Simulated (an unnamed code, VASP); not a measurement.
## SnAs: VASP beside the unnamed code

One calculation is typed for both programs; each brings its own data sets. How far apart do they land? The cell is taken from a series of runs on this material, whose earlier steps may have relaxed, scaled, displaced or heated it; both programs get it as it stands.

Method: plane waves, with VASP 6.6.1 beside it; BLYP with D3(BJ), in the unnamed code.

**1. Starting point**

The structure is cubic, space group Fm-3m (No. 225). Conventional cell: a = 5.754 Å, b = 5.754 Å, c = 5.754 Å, α = 90.00°, β = 90.00°, γ = 90.00°. Sn has 6 As at 2.88 Å nearest. Nearest to As lie 6 Sn at 2.88 Å. Farther neighbours are not listed.

**2. The unnamed code: relaxation of cell and atoms, BLYP with D3(BJ)**

The unnamed code runs on its default PAW (the set named soft_2) files.

The relaxed volume is the usual yardstick between codes: in a stiff, nearly cubic crystal its relative difference is about their pressure difference at one cell divided by the bulk modulus.

Input file input.yaml:

```yaml
crystal:
  lattice:
    - [0.0, 2.8768709376, 2.8768709376]
    - [2.8768709376, 0.0, 2.8768709376]
    - [2.8768709376, 2.8768709376, 0.0]
  atoms:
    - { symbol: Sn, position: [0.5, 0.5, 0.5] }
    - { symbol: As, position: [0.0, 0.0, 0.0] }
kpoints:
  mp_grid: { grid: [10, 10, 10] }
hamiltonian:
  xc: blyp
  dispersion: d3bj
scf:
  occupations: { method: gaussian, width: 0.1 }
output:
  forces: true
  stress: true
  eigenvalues: true
relax:
  adjacent_minimum: "off"
  f_tol: 0.005
  max_steps: 60
  cell: { stress_tol: 0.03 }
```

Launch:

```sh
> dft run input.yaml --threads 4 --pin off --max-ram 8192MiB --backend cpu --events-out ev --progress --plain --runs-dir out
```

Numbers of over 12 decimals in the logs are rounded to 6 here.

Log:

```text
Engine: dft, aarch64-unknown-linux-gnu
Pseudopotentials: kind: paw
Pseudopotential: Sn, paw, valence charge 14, recommended cutoff 420 eV (normal), Sn.paw
Pseudopotential: As, paw, valence charge 15, recommended cutoff 420 eV (normal), As.paw
Functional definition: BLYP
  parameter beta = 0.0042
  parameter a = 0.04918
  parameter b = 0.132
  parameter c = 0.2533
  parameter d = 0.349
  exchange = b88_x(beta = beta)
  correlation = lyp_c(a = a, b = b, c = c, d = d)
Crystal: 2 atoms, lattice volume = 47.620 Å³
Basis set: ecut = 420 eV, 941 PW (Γ), exchange–correlation on 60×60×60 points (8 copies of the dense FFT grid, shifted against one another)
Bands: 19, of which v1, the nominal top of the filled ones, is band 15 counted from 1 (14 counted from 0)
Symmetry: 48 space group operations
Space group: Fm-3m (ITA 225), of the structure as read, at distance tolerance 3.6e-5 Å
k-points: 47 of 1000
Non-local potential: Sn, projectors of the file, l = 0: 2, l = 1: 2, l = 2: 2, l = 3: 2
Non-local potential: As, projectors of the file, l = 0: 2, l = 1: 2, l = 2: 3, l = 3: 1
PAW form: soft (Blöchl's): semilocal exchange-correlation on the pseudo side does not see the compensation charge
PAW frozen core: Sn, regenerated for the run's functional, and the local potential with it (the file was generated under x = pbe(κ = 0.804, μ = 0.219515), c = pbe(β = 0.066725))
PAW frozen core: As, regenerated for the run's functional, and the local potential with it (the file was generated under x = pbe(κ = 0.804, μ = 0.219515), c = pbe(β = 0.066725))
PAW one-centre angular grid: Sn, 590 points (default); XC on 64 Gauss nodes
PAW one-centre angular grid: As, 590 points (default); XC on 64 Gauss nodes
Initial density: superposition of atomic densities (neutral atoms: chi_scale 0, normalization atom), corrected by the library's trained network
Initial wavefunctions: pseudopotential atomic-orbital guess
Functional: x = b88, c = lyp
SCF iter   1: F=—  HF=-10909.121250 eV  |F-HF|=—  |Δ(HF+E_count)|=         —  Δρ=7.29e-3  dr2=2.78e-2  ethr=1.77e-3  ⟨swp⟩=5.6  Hψ=4277  notcnv=0
preconditioner: auto → Kerker (q_TF=auto, 2.512 Å⁻¹)  [metal: Δε(μ)=0.077 eV  Ē_g=18.423 eV  σ=0.100 eV  W_gap=0.40  n_scr=14 (ndim 8)  ℏωp=23.5 eV  f_vac=0.000  D(μ)=0.84/eV (n_scr^D=0)]
SCF iter   2: F=—  HF=-10909.114518 eV  |F-HF|=—  |Δ(HF+E_count)|=   6.73e-3  Δρ=4.29e-3  dr2=1.02e-2  ethr=9.60e-5  ⟨swp⟩=1.0  Hψ=1271  notcnv=0
SCF iter   3: F=—  HF=-10909.111668 eV  |F-HF|=—  |Δ(HF+E_count)|=   2.85e-3  Δρ=1.10e-3  dr2=9.35e-4  ethr=3.53e-5  ⟨swp⟩=2.1  Hψ=1415  notcnv=0
SCF iter   4: F=—  HF=-10909.111269 eV  |F-HF|=—  |Δ(HF+E_count)|=   3.99e-4  Δρ=6.11e-4  dr2=2.71e-4  ethr=3.22e-6  ⟨swp⟩=2.0  Hψ=1563  notcnv=0
SCF iter   5: F=—  HF=-10909.111270 eV  |F-HF|=—  |Δ(HF+E_count)|=   1.06e-6  Δρ=1.36e-4  dr2=9.02e-6  ethr=9.34e-7  ⟨swp⟩=2.1  Hψ=1230  notcnv=0
SCF iter   6: F=—  HF=-10909.111272 eV  |F-HF|=—  |Δ(HF+E_count)|=   1.85e-6  Δρ=5.48e-5  dr2=1.36e-6  ethr=3.11e-8  ⟨swp⟩=2.0  Hψ=1564  notcnv=0
SCF iter   7: F=—  HF=-10909.111273 eV  |F-HF|=—  |Δ(HF+E_count)|=   5.88e-7  Δρ=1.81e-5  dr2=1.39e-7  ethr=4.70e-9  ⟨swp⟩=2.1  Hψ=1383  notcnv=0
SCF iter   8: F=-10909.111273 eV  HF=-10909.111273 eV  |F-HF|=6.13e-9  |Δ(HF+E_count)|=   2.24e-7  Δρ=3.28e-6  dr2=5.75e-9  ethr=3.45e-10  ⟨swp⟩=6.0  Hψ=3691  notcnv=0
SCF 1 converged in 8 iterations: F = -10909.111273 eV  dr2 = 5.75e-9
  greatest PAW one-centre occupation: 0.999 electrons in one spin orbital (limit 2), on the As atom at site 1 (counted from 0), in its partial waves of l = 2
relax step   1: F+E_penalty+E_count = -10909.11127309 eV  Δ(F+E_penalty+E_count) = +0.000e0 eV  max|allowed force component| = 3.231e-29 eV/Å  Δτ_max = 0.0000 Å  P = +0.245 GPa  Ω = 47.620 Å³  (8 SCF iters, dr2 threshold 1.00e-7 eV, accepted)
[...]
relax step   2: F+E_penalty+E_count = -10909.11125969 eV  Δ(F+E_penalty+E_count) = +1.340e-5 eV  max|allowed force component| = 2.985e-29 eV/Å  Δτ_max = 0.0000 Å  P = -0.188 GPa  Ω = 47.932 Å³  energy of the carried Pulay correction = -6.643e-5 eV  (5 SCF iters, dr2 threshold 1.50e-7 eV, accepted)
[...]
relax step   3: F+E_penalty+E_count = -10909.11136882 eV  Δ(F+E_penalty+E_count) = -1.091e-4 eV  max|allowed force component| = 1.775e-28 eV/Å  Δτ_max = 0.0000 Å  P = -0.001 GPa  Ω = 47.796 Å³  energy of the carried Pulay correction = -3.756e-5 eV  (4 SCF iters, dr2 threshold 8.82e-8 eV, accepted)
[...]
relax step   4: F+E_penalty+E_count = -10909.11140113 eV  Δ(F+E_penalty+E_count) = -3.231e-5 eV  max|allowed force component| = 1.975e-28 eV/Å  Δτ_max = 0.0000 Å  P = -0.001 GPa  Ω = 47.796 Å³  stress off target by 1.08e-3 GPa  SCF on the basis re-selected at this cell (its energy is not comparable with the rows above)  (6 SCF iters)
basis re-selected at this cell: Δ(F+E_penalty+E_count) = -3.231e-5 eV, ΔP = +0.000 GPa vs the last step (what re-selecting the basis moved, of the pressure what is left beyond the Pulay correction that the steps carried, after the strain that the cell walked since its last selection, with what the two solves' SCF thresholds leave and, on support functions, any second-order correction that the steps lacked; it is no m [...]
SCF converged after 6 iterations
Free energy (F): -10909.111401 eV
Harris-Foulkes:  -10909.111401 eV  (|F-HF|=0.00e0)
Internal energy: -10909.107132 eV  (E = F + TS)
E sigma→0 (E₀):  -10909.109267 eV
Entropy (-TS):   -0.004269 eV (-2.134 meV/atom)
Fermi energy:    11.296553 eV
--- Per-component energies (eV) ---
  E_band       = -293.132770
  E_kinetic    = 292.127598
  E_local      = -2508.717082  (includes V_loc(G=0)·N_el)
  E_nonlocal   = -706.083462
  E_hartree    = 1460.284680
  E_xc         = -458.796329
  E_vxc        = -172.507866  (∫ρ·V_xc dr)
  E_paw        = -6001.683964  (= ΣΔE_a)
  E_vpaw       = -118.521338  (= ΣTr[D̂ρ^β])
  E_aug_tail   = 0.000009  (compensation charges beyond the density's cutoff)
  E_ewald      = -2984.398192
  E_disp       = -1.909734  (pairwise vdW)
  E_core_change = 0.069343  (= ΣΔE_core)
  E_smearing   = -0.004269  (= −TS)
  E_closure    = 0.000000  (closes the sum)
  Σ components = -10909.111401   (vs F -10909.111401, Δ=0.00e0)
--- Forces (eV/Å), atoms counted from 1 ---
  atom   1  Sn    -0.00000000     0.00000000    -0.00000000
  atom   2  As     0.00000000    -0.00000000    -0.00000000
  max |Σ_I F_I| component: 3.79e-28 eV/Å
--- Stress (GPa, compression-positive) ---
       -0.001082      -0.000000      -0.000000
       -0.000000      -0.001082      -0.000000
       -0.000000      -0.000000      -0.001082
  P = ⅓ Tr σ = -0.0011 GPa (-0.011 kbar)
--- Band table (eV; the first three rows and the last of 47) ---
  k-point 0: bands = [... 11 lower, 8.2073, 10.1229, 10.1229, 10.1229, 16.5421, 16.5421, 16.5421, 17.5529]
  k-point 1: bands = [... 11 lower, 7.3877, 10.1410, 10.1410, 10.7373, 15.8886, 15.8886, 15.9495, 17.5642]
  k-point 2: bands = [... 11 lower, 5.9823, 10.2077, 10.2077, 11.5158, 14.7521, 14.7521, 15.0100, 17.7909]
  k-point 46: bands = [... 11 lower, 4.2233, 6.3052, 6.9915, 11.2503, 14.1931, 16.5688, 18.3291, 19.3303]
--- Relaxed structure (3 steps of the walk, 3 accepted, 1 SCFs on fresh bases) ---
  F+E_penalty+E_count = -10909.11140113 eV   max|allowed force component| = 1.975e-28 eV/Å   (the final SCF, on the basis selected at the relaxed cell)
  cell:  # Å, volume = 47.7960 Å³
    - [0, 2.880407, 2.880407]
    - [2.880407, 0, 2.880407]
    - [2.880407, 2.880407, 0]
  atoms:
    - { symbol: Sn, position: [0.500000, 0.500000, 0.500000] }
    - { symbol: As, position: [0, 0, 0] }
```

Wall time 2.9 s (4 threads of Arm Neoverse V2, shared host); peak memory 0.38 GiB.

The column dr2 measures how far the density is from self-consistency, as an energy; F and HF (Harris–Foulkes) agree once it is small.

**3. VASP: relaxation of cell and atoms, BLYP with D3(BJ)**

The same cell, functional (in two slightly different forms), mesh and smearing now go to VASP, with its own data sets.

Lines of VASP's logs that name or quote its potential files are left out.

Input file INCAR:

```
SYSTEM = SnAs
PREC = Accurate
ENCUT = 500
EDIFF = 1E-07
NELM = 120
ISMEAR = 0
SIGMA = 0.1
LREAL = .FALSE.
ALGO = Normal
GGA = B5
ALDAX = 1
AGGAX = 1
AGGAC = 1
ALDAC = 0
IVDW = 12
VDW_S6 = 1
VDW_S8 = 2.6996
VDW_A1 = 0.4298
VDW_A2 = 4.2359
NBANDS = 15
LORBIT = 11
LWAVE = .FALSE.
LCHARG = .FALSE.
ISIF = 3
IBRION = 2
NSW = 80
EDIFFG = -0.005
LASPH = .TRUE.
GGA_COMPAT = .FALSE.
NELMIN = 4
```

Input file POSCAR:

```
SnAs
1.0
    0.0000000000      2.8768710000      2.8768710000
    2.8768710000      0.0000000000      2.8768710000
    2.8768710000      2.8768710000      0.0000000000
Sn As
1 1
Direct
    0.5000000000      0.5000000000      0.5000000000
    0.0000000000      0.0000000000      0.0000000000
```

Input file KPOINTS:

```
Automatic mesh
0
Gamma
10 10 10
0 0 0
```

Potentials, in the order of the species: Sn_d and As (PBE family, release 64).

Launch:

```sh
> mpirun -np 1 vasp_std
```

Log:

```text
[banner, memory and clock lines left out]
running    1 mpi-ranks, on    1 nodes
 distrk:  each k-point on    1 cores,    1 groups
 distr:  one band on    1 cores,    1 groups

 POSCAR found type information on POSCAR SnAs
 POSCAR found :  2 types and       2 ions
|                                                                             |
|               ----> ADVICE to this user running VASP <----                  |
|                                                                             |
|     You enforced a specific xc type in the INCAR file but a different       |
|     [... a line on the potential file left out ...]
|     I HOPE YOU KNOW WHAT YOU ARE DOING!                                     |
|                                                                             |

 LDA part: xc-table for (Slater(with rela. corr.)+VWN5), standard interpolation
 POSCAR, INCAR and KPOINTS ok, starting setup
 FFT: planning ... GRIDC
 FFT: planning ... GRID_SOFT
 FFT: planning ... GRID
 WAVECAR not read
 entering main loop
       N       E                     dE             d eps       ncg     rms          rms(c)
DAV:   1     0.110050152013E+03    0.11005E+03   -0.94786E+03  1438   0.158E+03
DAV:   2     0.166728529191E+01   -0.10838E+03   -0.10555E+03  1508   0.359E+02
DAV:   3    -0.699765921383E+01   -0.86649E+01   -0.85020E+01  1767   0.844E+01
DAV:   4    -0.718769132713E+01   -0.19003E+00   -0.18992E+00  1676   0.139E+01
DAV:   5    -0.719304269150E+01   -0.53514E-02   -0.53513E-02  1898   0.235E+00    0.268E+00
DAV:   6    -0.703477728081E+01    0.15827E+00   -0.36097E-01  2080   0.553E+00    0.151E+00
DAV:   7    -0.703454576982E+01    0.23151E-03   -0.71688E-02  1767   0.172E+00    0.598E-01
DAV:   8    -0.703706996488E+01   -0.25242E-02   -0.61642E-03  1690   0.853E-01    0.842E-02
DAV:   9    -0.703723127496E+01   -0.16131E-03   -0.67207E-04  1994   0.296E-01    0.630E-02
DAV:  10    -0.703723492243E+01   -0.36475E-05   -0.54161E-05  1676   0.536E-02    0.410E-02
DAV:  11    -0.703723690486E+01   -0.19824E-05   -0.16247E-05  1802   0.360E-02    0.112E-02
DAV:  12    -0.703723629827E+01    0.60659E-06   -0.23898E-06  1718   0.129E-02    0.482E-03
DAV:  13    -0.703723618578E+01    0.11250E-06   -0.95516E-08  1356   0.321E-03    0.253E-03
DAV:  14    -0.703723615377E+01    0.32003E-07   -0.12119E-07  1036   0.335E-03
   1 F= -.89539263E+01 E0= -.89517990E+01  d E =-.895393E+01
 curvature:   0.00 expect dE= 0.000E+00 dE for cont linesearch  0.000E+00
 trial: gam= 0.00000 g(F)=  0.126E-59 g(S)=  0.137E-02 ort = 0.000E+00 (trialstep = 0.100E+01)
 search vector abs. value=  0.137E-02
 bond charge predicted
       N       E                     dE             d eps       ncg     rms          rms(c)
DAV:   1    -0.707220285370E+01   -0.34967E-01   -0.33330E-01  1746   0.980E+00    0.672E-01
DAV:   2    -0.706003372534E+01    0.12169E-01   -0.20017E-02  1739   0.253E+00    0.304E-01
DAV:   3    -0.705700391783E+01    0.30298E-02   -0.87706E-03  1784   0.154E+00    0.431E-02
DAV:   4    -0.705692791825E+01    0.76000E-04   -0.33996E-04  1620   0.211E-01    0.227E-02
DAV:   5    -0.705688497048E+01    0.42948E-04   -0.26627E-05  2150   0.488E-02    0.625E-03
DAV:   6    -0.705688152873E+01    0.34417E-05   -0.51437E-06  1823   0.376E-02    0.235E-03
DAV:   7    -0.705688125440E+01    0.27433E-06   -0.34760E-07  1620   0.617E-03    0.888E-04
DAV:   8    -0.705688142333E+01   -0.16893E-06   -0.24266E-08   873   0.179E-03    0.268E-04
DAV:   9    -0.705688148808E+01   -0.64754E-07   -0.94997E-09   810   0.124E-03
   2 F= -.89543100E+01 E0= -.89521710E+01  d E =-.383614E-03
 trial-energy change:   -0.000384  1 .order   -0.000380   -0.001366    0.000606
 step:   0.6950(harm=  0.6927)  dis= 0.00000  next Energy=    -8.954402 (dE=-0.476E-03)
 bond charge predicted
       N       E                     dE             d eps       ncg     rms          rms(c)
DAV:   1    -0.705255170758E+01    0.43297E-02   -0.30603E-02  1746   0.292E+00    0.206E-01
DAV:   2    -0.705140673994E+01    0.11450E-02   -0.18809E-03  1746   0.782E-01    0.926E-02
DAV:   3    -0.705112810498E+01    0.27863E-03   -0.79612E-04  1791   0.468E-01    0.133E-02
DAV:   4    -0.705112426699E+01    0.38380E-05   -0.30682E-05  1550   0.626E-02    0.705E-03
DAV:   5    -0.705112300150E+01    0.12655E-05   -0.24996E-06  2108   0.151E-02    0.175E-03
DAV:   6    -0.705112332500E+01   -0.32351E-06   -0.36459E-07  1564   0.978E-03    0.721E-04
DAV:   7    -0.705112339648E+01   -0.71479E-07   -0.22916E-08   810   0.159E-03
   3 F= -.89544008E+01 E0= -.89522654E+01  d E =-.474440E-03
 curvature:  -0.35 expect dE=-0.570E-07 dE for cont linesearch -0.570E-07
 trial: gam= 0.00000 g(F)=  0.318E-59 g(S)=  0.165E-06 ort =-0.150E-04 (trialstep = 0.939E+00)
 search vector abs. value=  0.165E-06
 reached required accuracy - stopping structural energy minimisation
```

From OUTCAR (step 3):

```text
ion  position               nearest neighbor table
   1  0.500  0.500  0.500-   2 2.88   2 2.88   2 2.88   2 2.88   2 2.88   2 2.88
   2  0.000  0.000  0.000-   1 2.88   1 2.88   1 2.88   1 2.88   1 2.88   1 2.88

  LATTYP: Found a face centered cubic cell.
 ALAT       =     5.7537420000

 Subroutine GETGRP returns: Found 48 space group operations
 (whereof 48 operations were pure point group operations)

The static configuration has the point symmetry O_h .

 Found     47 irreducible k-points:

   k-points           NKPTS =     47   k-points in BZ     NKDIM =     47   number of bands    NBANDS=     15

   dimension x,y,z NGX =    30 NGY =   30 NGZ =   30
   dimension x,y,z NGXF=    60 NGYF=   60 NGZF=   60

   ENCUT  =  500.0 eV  36.75 Ry    6.06 a.u.   7.42  7.42  7.42*2*pi/ulx,y,z

   NELECT =      19.0000    total number of electrons

 k-points in reciprocal lattice and weights: Automatic mesh
   0.00000000  0.00000000  0.00000000       0.001
   0.10000000  0.00000000  0.00000000       0.008
   0.20000000  0.00000000  0.00000000       0.008
   0.30000000  0.00000000  0.00000000       0.008
   0.40000000  0.00000000  0.00000000       0.008
   0.50000000  0.00000000  0.00000000       0.004
   0.10000000  0.10000000  0.00000000       0.006
   0.20000000  0.10000000  0.00000000       0.024
   0.30000000  0.10000000  0.00000000       0.024
[...]
-0.30000000  0.40000000  0.20000000       0.024
  -0.30000000  0.50000000  0.20000000       0.012

 Edisp (eV)   -1.89743

 average (electrostatic) potential at core
       1-100.1999       2 -47.5484

 E-fermi :   7.3325

 k-point     1 :       0.0000    0.0000    0.0000
  band No.  band energies     occupation
    ...
      6      -5.7420      2.00000
      7       4.2805      2.00000
      8       6.1574      2.00000
      9       6.1574      2.00000
     10       6.1574      2.00000
     11      12.5614      0.00000
     12      12.5614      0.00000
     13      12.5614      0.00000
     14      13.5613      0.00000
     15      13.5613      0.00000

 k-point     2 :       0.1000    0.0000    0.0000
  band No.  band energies     occupation
    ...
      6      -5.6268      2.00000
      7       3.4526      2.00000
      8       6.1754      2.00000
      9       6.1754      2.00000
     10       6.7796      2.00000
     11      11.9077      0.00000
     12      11.9077      0.00000
     13      11.9722      0.00000
     14      13.5760      0.00000
     15      13.8331      0.00000

 k-point     3 :       0.2000    0.0000    0.0000
  band No.  band energies     occupation
    ...
      5     -14.3019      2.00000
      6      -5.2882      2.00000
      7       2.0429      2.00000
      8       6.2422      2.00000
      9       6.2422      2.00000
     10       7.5608      0.00124
     11      10.7729      0.00000
     12      10.7729      0.00000
     13      11.0390      0.00000
     14      13.8053      0.00000
    ...

 Edisp (eV)   -1.90328

  Total      -0.00151    -0.00151    -0.00151     0.00000     0.00000    -0.00000
  in kB      -0.05041    -0.05041    -0.05041     0.00000     0.00000    -0.00000
  external pressure =       -0.05 kB  Pullay stress =        0.00 kB

  energy-cutoff  :      500.00
  volume of cell :       47.95
      direct lattice vectors                 reciprocal lattice vectors
     0.000000000  2.883497539  2.883497539    -0.173400529  0.173400529  0.173400529
     2.883497539 -0.000000000  2.883497539     0.173400529 -0.173400529  0.173400529
     2.883497539  2.883497539  0.000000000     0.173400529  0.173400529 -0.173400529

 POSITION                                       TOTAL-FORCE (eV/Angst)
 -----------------------------------------------------------------------------------
      2.88350      2.88350      2.88350        -0.000000     -0.000000     -0.000000
      0.00000      0.00000      0.00000         0.000000      0.000000      0.000000
 -----------------------------------------------------------------------------------
    total drift:                                0.000000      0.000000      0.000000

  FREE ENERGIE OF THE ION-ELECTRON SYSTEM (eV)
  ---------------------------------------------------
  free  energy   TOTEN  =        -8.9544007865 eV

  energy  without entropy=       -8.9501299270  energy(sigma->0) =       -8.95226536

 reached required accuracy - stopping structural energy minimisation

 total charge
# of ion       s       p       d       tot
------------------------------------------
    1        1.246   0.933  10.014  12.193
    2        1.278   1.473   0.030   2.781
--------------------------------------------------
tot          2.524   2.406  10.044  14.974

[... 3 further parts left out ...]
```

This run has no spin polarisation. Its electron count is odd, so without a moment it is a metal by construction.

**4. Side by side**

Known differences besides the potentials themselves: the data sets hold 29 valence electrons in the unnamed code (on its default PAW (the set named soft_2) files) and 19 in VASP; the cutoff is 420 eV in the unnamed code and 500 eV in VASP; the unnamed code makes its cores anew for this functional, VASP keeps those of its PBE data sets; VASP's log shows a relativistic correction to its local exchange, the unnamed code's none; the unnamed code adds a Pulay correction to the stress that steers its cell, VASP none. Total energies have different zeros and are not compared.

The two programs side by side:

| quantity | unnamed code | VASP | difference |
| --- | --- | --- | --- |
| volume (Å³) | 47.80 | 47.95 | -0.32 % |
| edge a after relaxation, in the typed setting (Å) | 4.074 | 4.078 | -0.11 % |

**5. Outcome**

```
difference in volume (relaxation of cell and atoms, BLYP with D3(BJ)) : -0.32 %
```

What this shows: The difference in volume is -0.32 % (relaxation of cell and atoms, BLYP with D3(BJ)), within the 1.2 % picked in this series as the mark of a large difference, as far as the stopping tolerances let one tell. The data sets hold unlike numbers of valence electrons (29 in the unnamed code and 19 in VASP), so part of the differences may come from the potentials. 1 further pair of this series is not shown here. Such differences can come from data sets, numerical settings and the points named under the comparisons, not from the functional's error against experiment.

[Lines on the potential files, build, host, timing and source positions are cut from VASP's logs without a mark.]

[Logs are printed without paths, hosts, clocks, repeated set-up lines and the standing remarks that a program may print on its own settings, such as how far it seeks lower states.]

[Hosts, paths, dates, database ids (printed as entryN), source tags and the programs' standing remarks are cut or masked in the printed files.]

[VASP runs that did not converge can be left out without a line of their own.]
